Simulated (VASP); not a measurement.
# Zr3Ag (Pm-3m) in VASP: settings compared

The runs below take Zr3Ag through relaxation of cell and atoms, with PBEsol+D3(BJ), BLYP+D3(BJ).

Program: VASP 6.6.1. These are calculated values, not measurements. Logs are shortened: lines on timing, memory, paths and dates and some standing lists are left out, and cuts for length are marked.

## 1. The cell of the first run

It takes space group Pm-3m (No. 221, cubic). Conventional cell: a = 4.416 Å, b = 4.416 Å, c = 4.416 Å, α = 90.00°, β = 90.00°, γ = 90.00°. Within 4.1 Å of Zr (site symmetry 4/mmm) lie 8 Zr at 3.12 Å and 4 Ag at 3.12 Å. Within 4.1 Å of Ag (site symmetry m-3m) lie 12 Zr at 3.12 Å.

## 2. Relaxation of cell and atoms, PBEsol+D3(BJ)

File INCAR:

```
PREC = Accurate
ENCUT = 600
EDIFF = 1E-7
ISMEAR = 0
SIGMA = 0.1
LREAL = F
LASPH = T
NELM = 80
ALGO = Normal
ISIF = 3
LWAVE = F
LCHARG = F
GGA = PS
IVDW = 12
IBRION = 2
NSW = 60
EDIFFG = -0.02
```

File KPOINTS:

```
regular mesh
0
Gamma
  5 5 5
```

File POSCAR:

```
Zr3Ag
1.0
    4.4164950000      0.0000000000      0.0000000000
    0.0000000000      4.4164950000      0.0000000000
    0.0000000000      0.0000000000      4.4164950000
Zr Ag
3 1
Direct
    0.5000000000      0.5000000000      0.0000000000
    0.0000000000      0.5000000000      0.5000000000
    0.5000000000      0.0000000000      0.5000000000
    0.0000000000      0.0000000000      0.0000000000
```

Potentials or basis: VASP PAW PBE potentials, release 64 (Zr_sv, Ag).

On the command line:

```console
> cat potpaw_PBE.64/Zr_sv/POTCAR potpaw_PBE.64/Ag/POTCAR > POTCAR
> mpirun -np 1 vasp_std > vasp.out
```

OUTCAR:

```text
PREC = Accurate
   ENCUT = 600
   EDIFF = 1E-7
   ISMEAR = 0
   LREAL = F
   LASPH = T
   NELM = 80
   ISIF = 3
   GGA = PS
   IVDW = 12
   IBRION = 2
   NSW = 60
   EDIFFG = -0.02
 IVDW          = 12

 ion  position               nearest neighbor table
   1  0.500  0.500  0.000-   2 3.12   3 3.12   4 3.12   2 3.12   3 3.12   3 3.12   4 3.12   3 3.12
                             2 3.12   4 3.12   2 3.12   4 3.12
   2  0.000  0.500  0.500-   1 3.12   3 3.12   4 3.12   1 3.12   4 3.12   3 3.12   4 3.12   4 3.12
                             1 3.12   3 3.12   1 3.12   3 3.12
   3  0.500  0.000  0.500-   1 3.12   2 3.12   4 3.12   1 3.12   4 3.12   1 3.12   2 3.12   1 3.12
                             2 3.12   4 3.12   4 3.12   2 3.12
   4  0.000  0.000  0.000-   1 3.12   2 3.12   3 3.12   2 3.12   3 3.12   1 3.12   2 3.12   2 3.12
                             1 3.12   3 3.12   3 3.12   1 3.12

  LATTYP: Found a simple cubic cell.
 ALAT       =     4.4164950000

  Lattice vectors:

 A1 = (   4.4164950000,   0.0000000000,   0.0000000000)
 A2 = (   0.0000000000,   4.4164950000,   0.0000000000)
 A3 = (   0.0000000000,   0.0000000000,   4.4164950000)

Analysis of symmetry for initial positions (statically):
=====================================================================
 Subroutine PRICEL returns:
 Original cell was already a primitive cell.

 Routine SETGRP: Setting up the symmetry group for a
 simple cubic supercell.

 Subroutine GETGRP returns: Found 48 space group operations
[... 9 lines left out ...]

 Routine SETGRP: Setting up the symmetry group for a
 simple cubic supercell.

 Subroutine GETGRP returns: Found 48 space group operations
[... 11 lines left out ...]
                                     Primitive cell

  volume of cell :      86.1456

  direct lattice vectors                    reciprocal lattice vectors
     4.416495000  0.000000000  0.000000000     0.226423895  0.000000000  0.000000000
     0.000000000  4.416495000  0.000000000     0.000000000  0.226423895  0.000000000
     0.000000000  0.000000000  4.416495000     0.000000000  0.000000000  0.226423895

  length of vectors
     4.416495000  4.416495000  4.416495000     0.226423895  0.226423895  0.226423895

  position of ions in fractional coordinates (direct lattice)
     0.500000000  0.500000000  0.000000000
     0.000000000  0.500000000  0.500000000
     0.500000000  0.000000000  0.500000000
     0.000000000  0.000000000  0.000000000

  ion indices of the primitive-cell ions
   primitive index   ion index
                 1           1
                 2           2
                 3           3
                 4           4

----------------------------------------------------------------------------------------

 KPOINTS: regular mesh

Automatic generation of k-mesh.
 Grid dimensions read from file:
 generate k-points for:    5    5    5

 Generating k-lattice:

  Cartesian coordinates                     Fractional coordinates (reciprocal lattice)
     0.045284779  0.000000000  0.000000000     0.200000000  0.000000000  0.000000000
     0.000000000  0.045284779  0.000000000     0.000000000  0.200000000  0.000000000
     0.000000000  0.000000000  0.045284779     0.000000000  0.000000000  0.200000000

  Length of vectors
     0.045284779  0.045284779  0.045284779

  Shift w.r.t. Gamma in fractional coordinates (k-lattice)
     0.000000000  0.000000000  0.000000000

 Subroutine IBZKPT returns following result:
 ===========================================

 Found     10 irreducible k-points:

 Following reciprocal coordinates:
            Coordinates               Weight
  0.000000  0.000000  0.000000      1.000000
  0.200000  0.000000  0.000000      6.000000
  0.400000  0.000000  0.000000      6.000000
  0.200000  0.200000  0.000000     12.000000
  0.400000  0.200000  0.000000     24.000000
  0.400000  0.400000  0.000000     12.000000
  0.200000  0.200000  0.200000      8.000000
  0.400000  0.200000  0.200000     24.000000
  0.400000  0.400000  0.200000     24.000000
  0.400000  0.400000  0.400000      8.000000
   k-points           NKPTS =     10   k-points in BZ     NKDIM =     10   number of bands    NBANDS=     28
   number of dos      NEDOS =    301   number of ions     NIONS =      4
   total plane-waves  NPLWV =  46656
   dimension x,y,z NGX =    36 NGY =   36 NGZ =   36
   dimension x,y,z NGXF=    72 NGYF=   72 NGZF=   72
   ions per type =               3   1
   NGX,Y,Z   is equivalent  to a cutoff of  13.55, 13.55, 13.55 a.u.
   NGXF,Y,Z  is equivalent  to a cutoff of  27.10, 27.10, 27.10 a.u.
 SYSTEM =  unknown system
   PREC   = accura    normal or accurate (medium, high low for compatibility)
   ISTART =      0    job   : 0-new  1-cont  2-samecut
   ICHARG =      2    charge: 1-file 2-atom 10-const
   ISPIN  =      1    spin polarized calculation?
   LNONCOLLINEAR =      F non collinear calculations
   LSORBIT =      F    spin-orbit coupling
   LASPH  =      T    aspherical Exc in radial PAW
   ENCUT  =  600.0 eV  44.10 Ry    6.64 a.u.   8.82  8.82  8.82*2*pi/ulx,y,z
   NELM   =     80;   NELMIN=  2; NELMDL= -5     # of ELM steps
   EDIFF  = 0.1E-06   stopping-criterion for ELM
   LREAL  =      F    real-space projection
   EDIFFG = -.2E-01   stopping-criterion for IOM
   NSW    =     60    number of steps for IOM
   IBRION =      2    ionic relax: 0-MD 1-quasi-New 2-CG
   NFREE  =      1    steps in history (QN), initial steepest desc. (CG)
   ISIF   =      3    stress and relaxation
   ISYM   =      2    0-nonsym 1-usesym 2-fastsym
   POTIM  = 0.5000    time-step for ionic-motion
   TEBEG  =    0.0;   TEEND  =   0.0 temperature during run
   PSTRESS=    0.0 pullay stress
   NELECT =      47.0000    total number of electrons
   NUPDOWN=      -1.0000    fix difference up-down
   EMIN   =  10.00;   EMAX   =-10.00  energy-range for DOS
   EFERMI =   0.00;   METHOD = LEGACY
   ISMEAR =     0;   SIGMA  =   0.10  broadening in eV -4-tet -1-fermi 0-gaus
   EFERMI_NEDOS =   21; number of points for ismear=-14 and -15
   IALGO  =     38    algorithm
   IMIX   =      4    mixing-type and parameters
     AMIX     =   0.40;   BMIX     =  1.00
     AMIX_MAG =   1.60;   BMIX_MAG =  1.00
  volume/ion in A,a.u.               =      21.54       145.33
  Fermi-wavevector in a.u.,A,eV,Ry     =   1.337713  2.527912 24.347310  1.789477
  Thomas-Fermi vector in A             =   2.466240
   LORBIT       =      0    0 simple, 1 ext, 2 COOP (PROOUT), +10 PAW based schemes
   GGA     = PS    functional components
   LHFCALC =     F    Hartree Fock is set to
   AEXX    =    0.0000 exact exchange contribution
   IVDW    =    12    specifies the selected vdW correction
   LEPSILON=     F    determine dielectric tensor
   LRPA    =     F    only Hartree local field effects (RPA)
 conjugate gradient relaxation of ions
 non-spin polarized calculation
 Gauss-broadening in eV      SIGMA  =   0.10
  energy-cutoff  :      600.00
  volume of cell :       86.15
 maximum number of plane-waves:      2899
 NGX is ok and might be reduce to    36
   NGX = 17   NGY = 17   NGZ = 17

--------------------------------------- Ionic step        1  -------------------------------------------

 number of electron      47.0000003 magnetization

 Free energy of the ion-electron system (eV)
  ---------------------------------------------------
  ext. energy  EPLUGINS =         0.00000000
  ---------------------------------------------------
  free energy    TOTEN  =       -30.51950321 eV

  energy without entropy =      -30.48971307  energy(sigma->0) =      -30.50460814

------------------------ aborting loop because EDIFF is reached ----------------------------------------

 Edisp (eV)   -2.28997

 E8    (eV) :    -1.6517

  FORCE on cell =-STRESS in cart. coord.  units (eV):
  Direction    XX          YY          ZZ          XY          YZ          ZX
  --------------------------------------------------------------------------------------
  -------------------------------------------------------------------------------------
  Total      -5.04309    -5.04309    -5.04309     0.00000     0.00000     0.00000
  in kB     -93.79381   -93.79381   -93.79381     0.00000     0.00000     0.00000
  external pressure =      -93.79 kB  Pullay stress =        0.00 kB

 VOLUME and BASIS-vectors are now :
 -----------------------------------------------------------------------------
  energy-cutoff  :      600.00
  volume of cell :       86.15
      direct lattice vectors                 reciprocal lattice vectors
     4.416495000  0.000000000  0.000000000     0.226423895  0.000000000  0.000000000
     0.000000000  4.416495000  0.000000000     0.000000000  0.226423895  0.000000000
     0.000000000  0.000000000  4.416495000     0.000000000  0.000000000  0.226423895

 POSITION                                       TOTAL-FORCE (eV/Angst)
 -----------------------------------------------------------------------------------
      2.20825      2.20825      0.00000         0.000000      0.000000      0.000000
      0.00000      2.20825      2.20825         0.000000      0.000000      0.000000
      2.20825      0.00000      2.20825         0.000000      0.000000      0.000000
      0.00000      0.00000      0.00000         0.000000      0.000000      0.000000
 -----------------------------------------------------------------------------------
    total drift:                                0.000000      0.000000      0.000000

  FREE ENERGIE OF THE ION-ELECTRON SYSTEM (eV)
  ---------------------------------------------------
  free  energy   TOTEN  =       -32.8094739033 eV

  energy  without entropy=      -32.7796837695  energy(sigma->0) =      -32.79457884

--------------------------------------- Ionic step        2  -------------------------------------------

 number of electron      46.9999998 magnetization

 E-fermi :  10.9060     XC(G=0): -12.4350

 val. band max:       10.8064811215   @ k =   0.4000   0.4000   0.2000
 cond. band min:      10.9183176803   @ k =   0.4000   0.2000   0.2000
 fundamental gap:      0.1118365588
 Fermi energy:        10.9059646331

 k-point     1 :       0.0000    0.0000    0.0000
  band No.  band energies     occupation
      1     -37.2055      2.00000
      2     -36.8042      2.00000
      3     -36.8042      2.00000
      4     -15.8829      2.00000
      5     -15.8829      2.00000
      6     -15.8829      2.00000
[... 20 lines left out ...]
     27      14.4973      0.00000
     28      14.8805      0.00000
[... 336 lines left out ...]
 VOLUME and BASIS-vectors are now :
 -----------------------------------------------------------------------------
  energy-cutoff  :      600.00
  volume of cell :       78.31
      direct lattice vectors                 reciprocal lattice vectors
     4.278379555  0.000000000  0.000000000     0.233733353 -0.000000000  0.000000000
     0.000000000  4.278379555  0.000000000    -0.000000000  0.233733353 -0.000000000
    -0.000000000  0.000000000  4.278379555     0.000000000 -0.000000000  0.233733353

 POSITION                                       TOTAL-FORCE (eV/Angst)
 -----------------------------------------------------------------------------------
      2.13919      2.13919      0.00000        -0.000000     -0.000000      0.000000
      0.00000      2.13919      2.13919         0.000000      0.000000      0.000000
      2.13919      0.00000      2.13919        -0.000000      0.000000      0.000000
      0.00000      0.00000      0.00000        -0.000000     -0.000000      0.000000
 -----------------------------------------------------------------------------------
    total drift:                                0.000000      0.000000      0.000000

  FREE ENERGIE OF THE ION-ELECTRON SYSTEM (eV)
  ---------------------------------------------------
  free  energy   TOTEN  =       -33.0617039586 eV

  energy  without entropy=      -33.0340220587  energy(sigma->0) =      -33.04786301

--------------------------------------- Ionic step        4  -------------------------------------------

 number of electron      46.9999997 magnetization

 Free energy of the ion-electron system (eV)
  ---------------------------------------------------
  ext. energy  EPLUGINS =         0.00000000
  ---------------------------------------------------
  free energy    TOTEN  =       -30.53386573 eV

  energy without entropy =      -30.50631231  energy(sigma->0) =      -30.52008902

 E-fermi :   9.7344     XC(G=0): -11.9655

 val. band max:        9.7254158922   @ k =   0.4000   0.2000   0.2000
 cond. band min:       9.8579641021   @ k =   0.4000   0.4000   0.4000
 fundamental gap:      0.1325482098
 Fermi energy:         9.7344416012

 k-point     1 :       0.0000    0.0000    0.0000
  band No.  band energies     occupation
      1     -38.5276      2.00000
      2     -38.2454      2.00000
      3     -38.2454      2.00000
      4     -17.0524      2.00000
      5     -17.0524      2.00000
      6     -17.0524      2.00000
[... 20 lines left out ...]
     27      12.8852      0.00000
     28      13.3465      0.00000
[... 294 lines left out ...]
 VOLUME and BASIS-vectors are now :
 -----------------------------------------------------------------------------
  energy-cutoff  :      600.00
  volume of cell :       78.16
      direct lattice vectors                 reciprocal lattice vectors
     4.275617245  0.000000000  0.000000000     0.233884359 -0.000000000  0.000000000
     0.000000000  4.275617245  0.000000000    -0.000000000  0.233884359 -0.000000000
    -0.000000000  0.000000000  4.275617245     0.000000000 -0.000000000  0.233884359

 POSITION                                       TOTAL-FORCE (eV/Angst)
 -----------------------------------------------------------------------------------
      2.13781      2.13781      0.00000        -0.000000     -0.000000      0.000000
      0.00000      2.13781      2.13781         0.000000      0.000000      0.000000
      2.13781      0.00000      2.13781        -0.000000      0.000000      0.000000
      0.00000      0.00000      0.00000        -0.000000     -0.000000      0.000000
 -----------------------------------------------------------------------------------
    total drift:                                0.000000      0.000000      0.000000

  FREE ENERGIE OF THE ION-ELECTRON SYSTEM (eV)
  ---------------------------------------------------
  free  energy   TOTEN  =       -33.0617596774 eV

  energy  without entropy=      -33.0342062577  energy(sigma->0) =      -33.04798297

 reached required accuracy - stopping structural energy minimisation
```

Wall time 49 s (1 thread of Intel Xeon 6975P-C (Granite Rapids), shared host); peak memory 0.23 GiB.

Results:

```
Free energy                            : -33.0618 eV
Relaxed volume                         : 19.54 Å³/atom
Relaxed cell                           : a = 4.276 Å, b = 4.276 Å, c = 4.276 Å, α = 90.00°, β = 90.00°, γ = 90.00°
Space group after relaxing (to 0.05 Å) : Pm-3m (No. 221)
Energy gained by relaxing              : 63.1 meV/atom
Ionic steps                            : 4
Pressure after relaxing                : 0.1 GPa
Dispersion energy per atom             : -0.632 eV
```

Step by step:
| step | energy change (eV) | largest force (eV/Å) | pressure (GPa) | volume (Å³) |
| --- | --- | --- | --- | --- |
| 1 | 0.0000 | 0.0000 | -9.38 | 86.15 |
| 2 | 0.0044 | 0.0000 | 13.03 | 71.36 |
| 3 | -0.2522 | 0.0000 | -0.17 | 78.31 |
| 4 | -0.2523 | 0.0000 | 0.05 | 78.16 |

Final structure:
```yaml
crystal:
  lattice:
    - [4.27562, 0.00000, 0.00000]
    - [0.00000, 4.27562, 0.00000]
    - [0.00000, 0.00000, 4.27562]
  atoms:
    - { symbol: Zr, position: [0.50000, 0.50000, 0.00000] }
    - { symbol: Zr, position: [0.00000, 0.50000, 0.50000] }
    - { symbol: Zr, position: [0.50000, 0.00000, 0.50000] }
    - { symbol: Ag, position: [0.00000, 0.00000, 0.00000] }
```

Levels at points of the mesh, in eV from the Fermi level:
```
           k point  band 20  band 21  band 22  band 23  band 24  band 25  band 26  band 27  band 28
(0.00, 0.00, 0.00)    -0.96    -0.96    -0.96    -0.31    -0.31     3.15     3.15     3.15     3.61
```

Caveat: the PAW data sets were made with another functional, which shifts forces and pressure a little; pairwise dispersion overbinds metals, which lowers pressure and volume.

(Part 1 of 2 ends here.)
